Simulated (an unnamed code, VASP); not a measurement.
# FeSe2 (Ferroselite): VASP beside the unnamed code, part 2 of 2

One calculation is typed for both programs; each brings its own data sets and cutoff. How far apart do they land?

VASP 6.6.1 and the unnamed code.

So far. Step 2 (unnamed code: single point, PBEsol): The run ends at a pressure of -5.59 GPa, with forces up to 0.42 eV/Å.

The database entry behind the starting cell differs from later determinations by our own check (old inner coordinates), so it need not match the best structure at ambient conditions.

### Step 3. VASP: single point, PBEsol

Level of this step: PBEsol, spin-polarised from an antiferromagnetic start; plane waves and PAW (Fe, Fe, Se) (VASP).

The same cell, functional, mesh and smearing now go to VASP, with its own data sets and cutoff.

Lines of VASP's logs that name or quote its potential files are left out.

INCAR reads:

```
SYSTEM = FeSe2
PREC = Accurate
ENCUT = 350
EDIFF = 1E-06
NELM = 150
ISMEAR = 0
SIGMA = 0.05
LREAL = .FALSE.
ALGO = Normal
GGA = PS
NBANDS = 56
ISPIN = 2
MAGMOM = 3 -3 3 -3 0 0 0 0 0 0 0 0
LASPH = .TRUE.
LMAXMIX = 4
LORBIT = 11
LWAVE = .TRUE.
LCHARG = .TRUE.
KPAR = 2
NCORE = 2
AMIX = 0.2
BMIX = 1E-04
AMIX_MAG = 0.8
BMIX_MAG = 1E-04
```

POSCAR reads:

```
FeSe2
1.0
    4.8002000000      0.0000000000      0.0000000000
    0.0000000000     11.5646000000      0.0000000000
    0.0000000000      0.0000000000      3.5834000000
Fe Fe Se
1 3 8
Direct
    0.5000000000      0.2500000000      0.5000000000
    0.5000000000      0.7500000000      0.5000000000
    0.0000000000      0.0000000000      0.0000000000
    0.0000000000      0.5000000000      0.0000000000
    0.2873000000      0.4350500000      0.5000000000
    0.2873000000      0.9350500000      0.5000000000
    0.7127000000      0.0649500000      0.5000000000
    0.7127000000      0.5649500000      0.5000000000
    0.7873000000      0.3149500000      0.0000000000
    0.7873000000      0.8149500000      0.0000000000
    0.2127000000      0.1850500000      0.0000000000
    0.2127000000      0.6850500000      0.0000000000
```

KPOINTS reads:

```
Automatic mesh
0
Gamma
3 2 4
0 0 0
```

The projector-augmented-wave data sets are Fe, Fe and Se (PBE family, release 64).

On the command line:

```sh
$ mpirun -np 4 vasp_std
```

Numbers of over 12 decimals in the logs are rounded to 6 here.

What it wrote:

```text
[banner, memory and clock lines left out]
running    4 mpi-ranks, on    1 nodes
 distrk:  each k-point on    2 cores,    2 groups
 distr:  one band on    2 cores,    1 groups

 POSCAR found type information on POSCAR FeFeSe
 POSCAR found :  3 types and      12 ions
|                                                                             |
|               ----> ADVICE to this user running VASP <----                  |
|                                                                             |
|     You enforced a specific xc type in the INCAR file but a different       |
|     [... a line on the potential file left out ...]
|     I HOPE YOU KNOW WHAT YOU ARE DOING!                                     |
|                                                                             |

 LDA part: xc-table for (Slater+PW92), standard interpolation
 POSCAR, INCAR and KPOINTS ok, starting setup
 FFT: planning ... GRIDC
 FFT: planning ... GRID_SOFT
 FFT: planning ... GRID
 WAVECAR not read
 entering main loop
       N       E                     dE             d eps       ncg     rms          rms(c)
DAV:   1     0.598794645125E+03    0.59879E+03   -0.25159E+04  2688   0.103E+03
DAV:   2     0.245737328999E+01   -0.59634E+03   -0.56422E+03  2744   0.303E+02
DAV:   3    -0.717090575055E+02   -0.74166E+02   -0.67618E+02  3472   0.115E+02
DAV:   4    -0.758386682046E+02   -0.41296E+01   -0.40468E+01  3416   0.298E+01
DAV:   5    -0.759516115015E+02   -0.11294E+00   -0.11277E+00  3464   0.465E+00    0.320E+01
DAV:   6    -0.772300946868E+02   -0.12785E+01   -0.40284E+01  3976   0.744E+01    0.312E+01
DAV:   7    -0.713084209211E+02    0.59217E+01   -0.12954E+01  3736   0.566E+01    0.147E+01
DAV:   8    -0.719840393346E+02   -0.67562E+00   -0.40420E+00  4032   0.127E+01    0.874E+00
DAV:   9    -0.718329752787E+02    0.15106E+00   -0.15028E+00  4016   0.142E+01    0.349E+00
DAV:  10    -0.719790483686E+02   -0.14607E+00   -0.24578E-01  3992   0.806E+00    0.327E+00
DAV:  11    -0.719495819808E+02    0.29466E-01   -0.11628E-01  4016   0.845E+00    0.244E+00
DAV:  12    -0.719102973859E+02    0.39285E-01   -0.41261E-02  4016   0.381E+00    0.100E+00
DAV:  13    -0.719214632850E+02   -0.11166E-01   -0.25720E-02  4016   0.264E+00    0.132E+00
DAV:  14    -0.719111528974E+02    0.10310E-01   -0.15959E-02  4000   0.243E+00    0.332E-01
DAV:  15    -0.719110492255E+02    0.10367E-03   -0.32331E-03  3744   0.609E-01    0.176E-01
DAV:  16    -0.719112914241E+02   -0.24220E-03   -0.57104E-04  4064   0.512E-01    0.200E-01
DAV:  17    -0.719110310142E+02    0.26041E-03   -0.31142E-04  4216   0.411E-01    0.836E-02
DAV:  18    -0.719110008550E+02    0.30159E-04   -0.13950E-04  3904   0.109E-01    0.490E-02
DAV:  19    -0.719109967812E+02    0.40738E-05   -0.57432E-05  3728   0.568E-02    0.229E-02
DAV:  20    -0.719109989955E+02   -0.22143E-05   -0.73925E-06  3640   0.249E-02    0.141E-02
DAV:  21    -0.719109991462E+02   -0.15068E-06   -0.12898E-06  1776   0.126E-02
   1 F= -.71910999E+02 E0= -.71910993E+02  d E =-.114200E-04  mag=    -0.0000
 writing wavefunctions
```

OUTCAR, selected parts (step 3):

```text
ion  position               nearest neighbor table
   1  0.500  0.250  0.500-   5 2.37   7 2.37   9 2.38  11 2.38   9 2.38  11 2.38
   2  0.500  0.750  0.500-   6 2.37   8 2.37  10 2.38  12 2.38  10 2.38  12 2.38
   3  0.000  0.000  0.000-  10 2.37  11 2.37   6 2.38   7 2.38   6 2.38   7 2.38
   4  0.000  0.500  0.000-   9 2.37  12 2.37   5 2.38   8 2.38   5 2.38   8 2.38
   5  0.287  0.435  0.500-   1 2.37   4 2.38   4 2.38   8 2.54
   6  0.287  0.935  0.500-   2 2.37   3 2.38   3 2.38   7 2.54
   7  0.713  0.065  0.500-   1 2.37   3 2.38   3 2.38   6 2.54
   8  0.713  0.565  0.500-   2 2.37   4 2.38   4 2.38   5 2.54
   9  0.787  0.315  0.000-   4 2.37   1 2.38   1 2.38  11 2.54
  10  0.787  0.815  0.000-   3 2.37   2 2.38   2 2.38  12 2.54
  11  0.213  0.185  0.000-   3 2.37   1 2.38   1 2.38   9 2.54
  12  0.213  0.685  0.000-   4 2.37   2 2.38   2 2.38  10 2.54

  LATTYP: Found a simple orthorhombic cell.
 ALAT       =     3.5834000000
 B/A-ratio  =     1.3395657755
 C/A-ratio  =     3.2272701903

 Subroutine GETGRP returns: Found  4 space group operations
 (whereof  2 operations were pure point group operations)

The static configuration has the point symmetry C_1h.
 The point group associated with its full space group is C_2h.

 Found     12 irreducible k-points:

   k-points           NKPTS =     12   k-points in BZ     NKDIM =     12   number of bands    NBANDS=     56

   dimension x,y,z NGX =    30 NGY =   72 NGZ =   24
   dimension x,y,z NGXF=    60 NGYF=  144 NGZF=   48

   ENCUT  =  350.0 eV  25.72 Ry    5.07 a.u.   7.32 17.64  5.47*2*pi/ulx,y,z

   NELECT =      80.0000    total number of electrons

 k-points in reciprocal lattice and weights: Automatic mesh
   0.00000000  0.00000000  0.00000000       0.042
   0.33333333  0.00000000  0.00000000       0.083
   0.00000000  0.50000000  0.00000000       0.042
   0.33333333  0.50000000  0.00000000       0.083
   0.00000000  0.00000000  0.25000000       0.083
   0.33333333  0.00000000  0.25000000       0.167
   0.00000000  0.50000000  0.25000000       0.083
   0.33333333  0.50000000  0.25000000       0.167
   0.00000000  0.00000000  0.50000000       0.042
   0.33333333  0.00000000  0.50000000       0.083
   0.00000000  0.50000000  0.50000000       0.042
   0.33333333  0.50000000  0.50000000       0.083

 average (electrostatic) potential at core
       1 -42.7879       2 -42.7878       3 -42.7879       4 -42.7877       5 -52.9917
       6 -52.9918       7 -52.9917       8 -52.9918       9 -52.9916      10 -52.9919
      11 -52.9917      12 -52.9918

 E-fermi :   6.1191

 spin component 1
 k-point     1 :       0.0000    0.0000    0.0000
  band No.  band energies     occupation
    ...
     36       5.1385      1.00000
     37       5.1600      1.00000
     38       5.4798      1.00000
     39       5.5933      1.00000
     40       5.5934      1.00000
     41       6.6705      0.00000
     42       6.6706      0.00000
     43       6.7746      0.00000
     44       7.1486      0.00000
     45       8.0929      0.00000
    ...

 k-point     2 :       0.3333    0.0000    0.0000
  band No.  band energies     occupation
    ...
     36       5.2042      1.00000
     37       5.3265      1.00000
     38       5.3374      1.00000
     39       5.3374      1.00000
     40       5.9964      0.99974
     41       6.8914      0.00000
     42       6.8915      0.00000
     43       7.2487      0.00000
     44       7.2573      0.00000
     45       7.6838      0.00000
    ...

 k-point     3 :       0.0000    0.5000    0.0000
  band No.  band energies     occupation
    ...
     36       5.3012      1.00000
     37       5.3119      1.00000
     38       5.3122      1.00000
     39       5.6051      1.00000
     40       5.6053      1.00000
     41       6.6927      0.00000
     42       6.6931      0.00000
     43       6.7974      0.00000
     44       6.7975      0.00000
     45       8.2885      0.00000
    ...

 k-point     4 :       0.3333    0.5000    0.0000
  band No.  band energies     occupation
    ...
     36       5.0816      1.00000
     37       5.1855      1.00000
     38       5.1856      1.00000
     39       5.8276      1.00000
     40       5.8276      1.00000
     41       6.8094      0.00000
     42       6.8095      0.00000
     43       7.7193      0.00000
     44       7.7195      0.00000
     45       7.7710      0.00000
    ...

 k-point     5 :       0.0000    0.0000    0.2500
  band No.  band energies     occupation
    ...
     36       5.0976      1.00000
     37       5.7232      1.00000
     38       5.8091      1.00000
     39       5.8092      1.00000
     40       5.8187      1.00000
     41       6.7934      0.00000
     42       6.7934      0.00000
     43       6.9904      0.00000
     44       7.0668      0.00000
     45       7.2082      0.00000
    ...

 k-point     6 :       0.3333    0.0000    0.2500
  band No.  band energies     occupation
    ...
     36       5.2671      1.00000
     37       5.5095      1.00000
     38       5.5095      1.00000
     39       5.6991      1.00000
     40       5.7574      1.00000
     41       6.8036      0.00000
     42       6.8248      0.00000
     43       6.8593      0.00000
     44       6.8593      0.00000
     45       7.4228      0.00000
    ...

  Total       -6.5058033     -7.0394250     -6.4583930      0.0000928      0.0000000      0.0000000
  in kB      -52.3993951    -56.6973201    -52.0175401      0.0007475      0.0000000      0.0000000
  external PRESSURE =     -53.7047518 kB  Pullay stress =       0.0000000 kB

  energy-cutoff  :      350.00
  volume of cell :      198.92
      direct lattice vectors                 reciprocal lattice vectors
     4.800200000  0.000000000  0.000000000     0.208324653  0.000000000  0.000000000
     0.000000000 11.564600000  0.000000000     0.000000000  0.086470782  0.000000000
     0.000000000  0.000000000  3.583400000     0.000000000  0.000000000  0.279064576

 POSITION                                       TOTAL-FORCE (eV/Angst)
 -----------------------------------------------------------------------------------
      2.40010      2.89115      1.79170         0.000088     -0.000078      0.000000
      2.40010      8.67345      1.79170        -0.000030      0.000031      0.000000
      0.00000      0.00000      0.00000         0.000049      0.000477      0.000000
      0.00000      5.78230      0.00000        -0.000013     -0.000441      0.000000
      1.37910      5.03118      1.79170        -0.367497     -0.164213      0.000000
      1.37910     10.81348      1.79170        -0.367303     -0.163694      0.000000
      3.42110      0.75112      1.79170         0.367405      0.164533      0.000000
      3.42110      6.53342      1.79170         0.367366      0.163574      0.000000
      3.77920      3.64227      0.00000        -0.367173      0.164115      0.000000
      3.77920      9.42457      0.00000        -0.367447      0.163825      0.000000
      1.02100      2.14003      0.00000         0.367141     -0.163823      0.000000
      1.02100      7.92233      0.00000         0.367414     -0.164309      0.000000
 -----------------------------------------------------------------------------------
    total drift:                                0.000034      0.000063     -0.000000

  FREE ENERGIE OF THE ION-ELECTRON SYSTEM (eV)
  ---------------------------------------------------
  free  energy   TOTEN  =       -71.9109991462 eV

  energy  without entropy=      -71.9109877262  energy(sigma->0) =      -71.91099344

 total charge
# of ion       s       p       d       tot
------------------------------------------
    1        0.405   0.551   6.462   7.418
    2        0.405   0.551   6.462   7.418
    3        0.405   0.551   6.462   7.418
    4        0.405   0.551   6.462   7.418
    5        1.465   2.260   0.090   3.815
    6        1.465   2.260   0.090   3.815
    7        1.465   2.260   0.090   3.815
    8        1.465   2.260   0.090   3.815
    9        1.465   2.260   0.090   3.815
   10        1.465   2.260   0.090   3.815
   11        1.465   2.260   0.090   3.815
   12        1.465   2.260   0.090   3.815
--------------------------------------------------
tot         13.337  20.285  26.572  60.194

 magnetization (x)
# of ion       s       p       d       tot
------------------------------------------
    1        0.000   0.000   0.000   0.000
    2       -0.000  -0.000  -0.000  -0.000
    3        0.000   0.000   0.000   0.000
    4       -0.000  -0.000  -0.000  -0.000
    5        0.000   0.000   0.000   0.000
    6       -0.000  -0.000  -0.000  -0.000
    7       -0.000  -0.000  -0.000  -0.000
    8        0.000   0.000   0.000   0.000
    9       -0.000  -0.000  -0.000  -0.000
   10        0.000   0.000   0.000   0.000
   11       -0.000  -0.000  -0.000  -0.000
   12        0.000   0.000   0.000   0.000
--------------------------------------------------
tot          0.000  -0.000  -0.000  -0.000

[... 3 further parts left out ...]
```

The moments of the start collapse, so the state is non-magnetic; other starts or orders were not tried.

### Step 4. Side by side

Known differences besides the PAW data sets themselves: the data sets hold 192 valence electrons in the unnamed code (default PAW (the set named soft_2) files) and 80 in VASP; the cutoff is 420 eV in the unnamed code and 350 eV in VASP; the unnamed code makes its cores anew for this functional, VASP keeps those of its PBE data sets. Total energies have different zeros and are not compared.

Both answers:

```tsv
quantity	unnamed code	VASP	difference
pressure (GPa)	-5.59	-5.37	-0.22
gap on the k mesh (eV)	0.267	0.245	+0.021
```

Forces on 10 of the 12 atoms, picked by the larger force of the two programs (eV/Å; atoms numbered as in POSCAR):

```tsv
atom	unnamed code x, y, z	VASP x, y, z
Fe3	0.000, 0.000, 0.000	0.000, 0.000, 0.000
Fe4	0.000, 0.000, 0.000	0.000, 0.000, 0.000
Se5	-0.382, -0.167, 0.000	-0.367, -0.164, 0.000
Se6	-0.382, -0.167, 0.000	-0.367, -0.164, 0.000
Se7	0.382, 0.167, 0.000	0.367, 0.165, 0.000
Se8	0.382, 0.167, 0.000	0.367, 0.164, 0.000
Se9	-0.382, 0.167, 0.000	-0.367, 0.164, 0.000
Se10	-0.382, 0.167, 0.000	-0.367, 0.164, 0.000
Se11	0.382, -0.167, 0.000	0.367, -0.164, 0.000
Se12	0.382, -0.167, 0.000	0.367, -0.164, 0.000
```

The forces differ by 7.2 meV/Å r.m.s., which is 3.8 % of the r.m.s. force of 0.19 eV/Å (both taken over all components).

### Step 5. Summary of results

```
r.m.s. force difference (single point, PBEsol) : 7.2 meV/Å
```

What this shows: The r.m.s. force difference is 7.2 meV/Å (single point, PBEsol), within the 12 meV/Å picked in this series as the mark of a large difference. Differences of this kind measure data sets and numerical settings, not the functional's error against experiment.

[Lines on the potential files, build, host, timing and source positions are cut from VASP's logs without a mark.]

[Logs are printed without paths, hosts, clocks, repeated set-up lines and the standing remarks that a program may print on its own settings, such as how far it seeks lower states.]

[Hosts, paths, dates, database ids (printed as entryN), source tags and the programs' standing remarks are cut or masked in the printed files.]
